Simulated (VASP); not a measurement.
# Al2Zn (P-3m1) in VASP: notebook, part 2 of 2

VASP 6.6.1. The steps go on from the part before.

**4. Single point, PBEsol (volume 14.760 Å^3 an atom, c/a of the conventional cell 2.0625)**

Contents of INCAR:

```
  PREC = Accurate
  ENCUT = 520
  EDIFF = 1E-6
  ISMEAR = 0
  SIGMA = 0.15
  LREAL = F
  LASPH = T
  NELM = 60
  ALGO = Fast
  ISIF = 2
  LWAVE = F
  LCHARG = T
  GGA = PS
  LELF = T
  LVHAR = T
  NBANDS = 16
```

Contents of KPOINTS:

```
Automatic mesh
0
Gamma
  18 18 6
```

Contents of POSCAR:

```
Al2Zn
1.0
    2.9158219957      0.0000000000      0.0000000000
   -1.4579109979      2.5251759212      0.0000000000
    0.0000000000      0.0000000000      6.0138828661
Al Zn
2 1
Direct
    0.3333333333      0.6666666667      0.3290843613
    0.6666666667      0.3333333333      0.6709156387
    0.0000000000      0.0000000000      0.0000000000
```

Potentials or basis: VASP PAW PBE potentials, release 64 (Al, Zn).

Run with:

```
> cat potpaw_PBE.64/Al/POTCAR potpaw_PBE.64/Zn/POTCAR > POTCAR
> mpirun -np 1 vasp_std > vasp.out
```

OUTCAR:

```text
PREC = Accurate
   ENCUT = 520
   EDIFF = 1E-6
   ISMEAR = 0
   LREAL = F
   LASPH = T
   NELM = 60
   ISIF = 2
   GGA = PS

 ion  position               nearest neighbor table
   1  0.333  0.667  0.329-   3 2.60   3 2.60   3 2.60   2 2.66   2 2.66   2 2.66
   2  0.667  0.333  0.671-   3 2.60   3 2.60   3 2.60   1 2.66   1 2.66   1 2.66
   3  0.000  0.000  0.000-   1 2.60   2 2.60   2 2.60   1 2.60   2 2.60   1 2.60

  LATTYP: Found a hexagonal cell.
 ALAT       =     2.9158219957
 C/A-ratio  =     2.0625000000

  Lattice vectors:

 A1 = (   2.9158219957,   0.0000000000,   0.0000000000)
 A2 = (  -1.4579109979,   2.5251759212,   0.0000000000)
 A3 = (   0.0000000000,   0.0000000000,   6.0138828661)

Analysis of symmetry for initial positions (statically):
=====================================================================
 Subroutine PRICEL returns:
 Original cell was already a primitive cell.

 Routine SETGRP: Setting up the symmetry group for a
 hexagonal supercell.

[... 164 lines left out ...]
  ext. energy  EPLUGINS =         0.00000000
  ---------------------------------------------------
  free energy    TOTEN  =        -9.55820334 eV

  energy without entropy =       -9.54851164  energy(sigma->0) =       -9.55335749

 E-fermi :   7.2759     XC(G=0): -11.0609

 val. band max:        7.2649398479   @ k =  -0.0556   0.3889   0.3333
 cond. band min:       7.2835782615   @ k =   0.2778   0.1111   0.5000
 fundamental gap:      0.0186384136
 Fermi energy:         7.2759006270

 k-point     1 :       0.0000    0.0000    0.0000
  band No.  band energies     occupation
      1      -4.3691      2.00000
      2      -1.2553      2.00000
      3      -0.6645      2.00000
      4      -0.6645      2.00000
      5      -0.4577      2.00000
      6      -0.4577      2.00000
[... 433 lines left out ...]
      3      -0.7893      2.00000
      4      -0.6142      2.00000
      5      -0.3087      2.00000
      6       0.8454      2.00000
[... 8 lines left out ...]
     15      15.8200      0.00000
     16      16.6514      0.00000

 [... further k-points ...]
[... 5 lines left out ...]
  --------------------------------------------------------------------------------------
  -------------------------------------------------------------------------------------
  Total        1.4642803      1.4642803      3.4076212     -0.0000000     -0.0000000      0.0000000
  in kB       52.9818588     52.9818588    123.2975037     -0.0000000     -0.0000000      0.0000000
  external PRESSURE =      76.4204071 kB  Pullay stress =       0.0000000 kB

 VOLUME and BASIS-vectors are now :
 -----------------------------------------------------------------------------
  energy-cutoff  :      520.00
  volume of cell :       44.28
      direct lattice vectors                 reciprocal lattice vectors
     2.915821996  0.000000000  0.000000000     0.342956464  0.198006007  0.000000000
    -1.457910998  2.525175921  0.000000000     0.000000000  0.396012013  0.000000000
     0.000000000  0.000000000  6.013882866     0.000000000  0.000000000  0.166281922

 POSITION                                       TOTAL-FORCE (eV/Angst)
 -----------------------------------------------------------------------------------
     -0.00000      1.68345      1.97907        -0.000000      0.000000     -0.175127
      1.45791      0.84173      4.03481         0.000000      0.000000      0.175127
      0.00000      0.00000      0.00000        -0.000000     -0.000000     -0.000000
 -----------------------------------------------------------------------------------
    total drift:                                0.000000      0.000000      0.000000

  FREE ENERGIE OF THE ION-ELECTRON SYSTEM (eV)
  ---------------------------------------------------
  free  energy   TOTEN  =        -9.5582033382 eV

  energy  without entropy=       -9.5485116442  energy(sigma->0) =       -9.55335749
```

OSZICAR:

```text
N       E                     dE             d eps       ncg     rms          rms(c)
DAV:   1     0.570044060360E+02    0.57004E+02   -0.83844E+03  6488   0.125E+03
DAV:   2    -0.792001119446E+01   -0.64924E+02   -0.61485E+02  7032   0.224E+02
DAV:   3    -0.102324948819E+02   -0.23125E+01   -0.22989E+01  8312   0.410E+01
DAV:   4    -0.102579434973E+02   -0.25449E-01   -0.25445E-01  7848   0.408E+00
DAV:   5    -0.102585116460E+02   -0.56815E-03   -0.56814E-03  8656   0.635E-01    0.487E+00
RMM:   6    -0.967186619605E+01    0.58665E+00   -0.26818E+00  7779   0.170E+01    0.436E+00
RMM:   7    -0.957743318071E+01    0.94433E-01   -0.29093E-01  7918   0.689E+00    0.174E+00
RMM:   8    -0.955985313402E+01    0.17580E-01   -0.82296E-03  8140   0.925E-01    0.439E-01
RMM:   9    -0.955817889255E+01    0.16742E-02   -0.15439E-03  8450   0.288E-01    0.118E-01
RMM:  10    -0.955821959542E+01   -0.40703E-04   -0.28331E-04  8727   0.172E-01    0.695E-02
RMM:  11    -0.955819889084E+01    0.20705E-04   -0.92387E-05  8392   0.788E-02    0.365E-02
RMM:  12    -0.955820276287E+01   -0.38720E-05   -0.27774E-05  9094   0.452E-02    0.310E-02
RMM:  13    -0.955820333819E+01   -0.57533E-06   -0.51828E-06  6006   0.175E-02
   1 F= -.95582033E+01 E0= -.95533575E+01  d E =-.969169E-02
```

stdout:

```text
POSCAR found type information on POSCAR AlZn
 POSCAR found :  2 types and       3 ions
 scaLAPACK will be used
 -----------------------------------------------------------------------------
|                                                                             |
|                                                                             |
|     You enforced a specific xc type in the INCAR file but a different       |
|     I HOPE YOU KNOW WHAT YOU ARE DOING!                                     |
|                                                                             |
 -----------------------------------------------------------------------------

 LDA part: xc-table for (Slater+PW92), standard interpolation
 POSCAR, INCAR and KPOINTS ok, starting setup
 FFT: planning ... GRIDC
 FFT: planning ... GRID_SOFT
 FFT: planning ... GRID
 WAVECAR not read
 entering main loop
```

It took 79 s on 1 thread of Intel Xeon 6975P-C, shared host; peak memory 0.28 GiB.

What came out:

- Free energy: -9.5582 eV
- Pressure: 7.6 GPa
- Largest force: 0.175 eV/Å
- Band gap on the k mesh: zero (band 9 reaches 11.50 eV, above the bottom of band 10 at 5.24 eV)

Forces in eV/Å, atoms in the order of the input:
```
Al   0.000  0.000 -0.175
Al   0.000  0.000  0.175
Zn   0.000  0.000  0.000
```

Caveat: the PAW data sets were made with another functional, which shifts forces and pressure a little.

**5. Single point, PBEsol (volume 14.760 Å^3 an atom, c/a of the conventional cell 2.4742)**

Contents of INCAR:

```
SYSTEM = Al2Zn
  ALGO = Fast
  EDIFF = 1E-6
  ENCUT = 520
  GGA = PS
  ISIF = 2
  ISMEAR = 0
  LASPH = .True.
  LCHARG = .False.
  LREAL = .False.
  LWAVE = .False.
  NBANDS = 16
  NELM = 80
  PREC = Accurate
  SIGMA = 0.15
```

Contents of KPOINTS:

```
k-points
0
Gamma
  18 18 6
  0 0 0
```

Contents of POSCAR:

```
Al2Zn
1.0
    2.7441892844      0.0000000000      0.0000000000
   -1.3720946422      2.3765376331      0.0000000000
    0.0000000000      0.0000000000      6.7896729004
Al Zn
2 1
Direct
    0.3333333333      0.6666666667      0.3290843613
    0.6666666667      0.3333333333      0.6709156387
    0.0000000000      0.0000000000      0.0000000000
```

Potentials or basis: VASP PAW PBE potentials, release 64 (Al, Zn).

Run with:

```
> cat potpaw_PBE.64/Al/POTCAR potpaw_PBE.64/Zn/POTCAR > POTCAR
> mpirun -np 1 vasp_std > vasp.out
```

OUTCAR:

```text
SYSTEM = Al2Zn
   EDIFF = 1E-6
   ENCUT = 520
   GGA = PS
   ISIF = 2
   ISMEAR = 0
   LASPH = .True.
   LREAL = .False.
   NELM = 80
   PREC = Accurate

 ion  position               nearest neighbor table
   1  0.333  0.667  0.329-   3 2.74   3 2.74   3 2.74   2 2.81   2 2.81   2 2.81
   2  0.667  0.333  0.671-   3 2.74   3 2.74   3 2.74   1 2.81   1 2.81   1 2.81
   3  0.000  0.000  0.000-   1 2.74   2 2.74   2 2.74   1 2.74   2 2.74   1 2.74

  LATTYP: Found a hexagonal cell.
 ALAT       =     2.7441892844
 C/A-ratio  =     2.4741999173

  Lattice vectors:

 A1 = (   2.7441892844,   0.0000000000,   0.0000000000)
 A2 = (  -1.3720946422,   2.3765376331,   0.0000000000)
 A3 = (   0.0000000000,   0.0000000000,   6.7896729004)

Analysis of symmetry for initial positions (statically):
=====================================================================
 Subroutine PRICEL returns:
 Original cell was already a primitive cell.

[... 165 lines left out ...]
  ---------------------------------------------------
  ext. energy  EPLUGINS =         0.00000000
  ---------------------------------------------------
  free energy    TOTEN  =        -9.67750967 eV

  energy without entropy =       -9.66670251  energy(sigma->0) =       -9.67210609

 E-fermi :   7.2608     XC(G=0): -11.0718

 val. band max:        7.2312620822   @ k =   0.0000   0.3889   0.3333
 cond. band min:       7.2673072264   @ k =   0.0000   0.1667   0.1667
 fundamental gap:      0.0360451441
 Fermi energy:         7.2607838161

 k-point     1 :       0.0000    0.0000    0.0000
  band No.  band energies     occupation
      1      -4.3639      2.00000
      2      -1.5317      2.00000
      3      -1.2414      2.00000
      4      -0.5550      2.00000
      5      -0.5550      2.00000
      6      -0.2705      2.00000
[... 433 lines left out ...]
      3      -0.5437      2.00000
      4      -0.3756      2.00000
      5      -0.0733      2.00000
      6       1.3652      2.00000
[... 8 lines left out ...]
     15      14.4066      0.00000
     16      14.7984      0.00000

 [... further k-points ...]
[... 5 lines left out ...]
  --------------------------------------------------------------------------------------
  -------------------------------------------------------------------------------------
  Total        1.5668724      1.5668724      1.3794773     -0.0000000     -0.0000000      0.0000000
  in kB       56.6939332     56.6939332     49.9134442     -0.0000000     -0.0000000      0.0000000
  external PRESSURE =      54.4337702 kB  Pullay stress =       0.0000000 kB

 VOLUME and BASIS-vectors are now :
 -----------------------------------------------------------------------------
  energy-cutoff  :      520.00
  volume of cell :       44.28
      direct lattice vectors                 reciprocal lattice vectors
     2.744189284  0.000000000  0.000000000     0.364406350  0.210390104  0.000000000
    -1.372094642  2.376537633  0.000000000     0.000000000  0.420780208  0.000000000
     0.000000000  0.000000000  6.789672900     0.000000000  0.000000000  0.147282500

 POSITION                                       TOTAL-FORCE (eV/Angst)
 -----------------------------------------------------------------------------------
     -0.00000      1.58436      2.23438        -0.000000      0.000000      0.016393
      1.37209      0.79218      4.55530         0.000000     -0.000000     -0.016393
      0.00000      0.00000      0.00000        -0.000000      0.000000      0.000000
 -----------------------------------------------------------------------------------
    total drift:                                0.000000      0.000000     -0.000000

  FREE ENERGIE OF THE ION-ELECTRON SYSTEM (eV)
  ---------------------------------------------------
  free  energy   TOTEN  =        -9.6775096707 eV

  energy  without entropy=       -9.6667025104  energy(sigma->0) =       -9.67210609
```

It took 87 s on 1 thread of Intel Xeon 6975P-C, shared host; peak memory 0.26 GiB.

What came out:

| Property | Result |
| --- | --- |
| Free energy | -9.6775 eV |
| Pressure | 5.4 GPa |
| Largest force | 0.016 eV/Å |
| Band gap on the k mesh | zero (band 9 reaches 9.80 eV, above the bottom of band 10 at 6.02 eV) |

Forces in eV/Å, atoms in the order of the input:
```
Al   0.000  0.000  0.016
Al   0.000  0.000 -0.016
Zn   0.000  0.000  0.000
```

Caveat: the PAW data sets were made with another functional, which shifts forces and pressure a little.

**6. The runs side by side**

```tsv
cell	gap on the mesh (eV)	pressure (GPa)	largest force (eV/Å)
a = 2.583, b = 2.583, c = 7.665 Å, angles 90.0, 90.0, 120.0°, 3 atoms	none	10.3	0.07
a = 2.689, b = 2.689, c = 7.070 Å, angles 90.0, 90.0, 120.0°, 3 atoms	none	6.3	0.05
a = 2.916, b = 2.916, c = 6.014 Å, angles 90.0, 90.0, 120.0°, 3 atoms	none	7.6	0.18
a = 2.744, b = 2.744, c = 6.790 Å, angles 90.0, 90.0, 120.0°, 3 atoms	none	5.4	0.02
```

Alike in all rows: task single point; level PBEsol; potentials or basis VASP PAW PBE potentials, release 64 (Al, Zn); no spin polarisation; k mesh 18 × 18 × 6; cutoff (eV) 520; smearing gaussian 0.15 eV.

Caveats: the PAW data sets were made with another functional, which shifts forces and pressure a little.

Absolute energies hang on the potentials; compare differences alone.
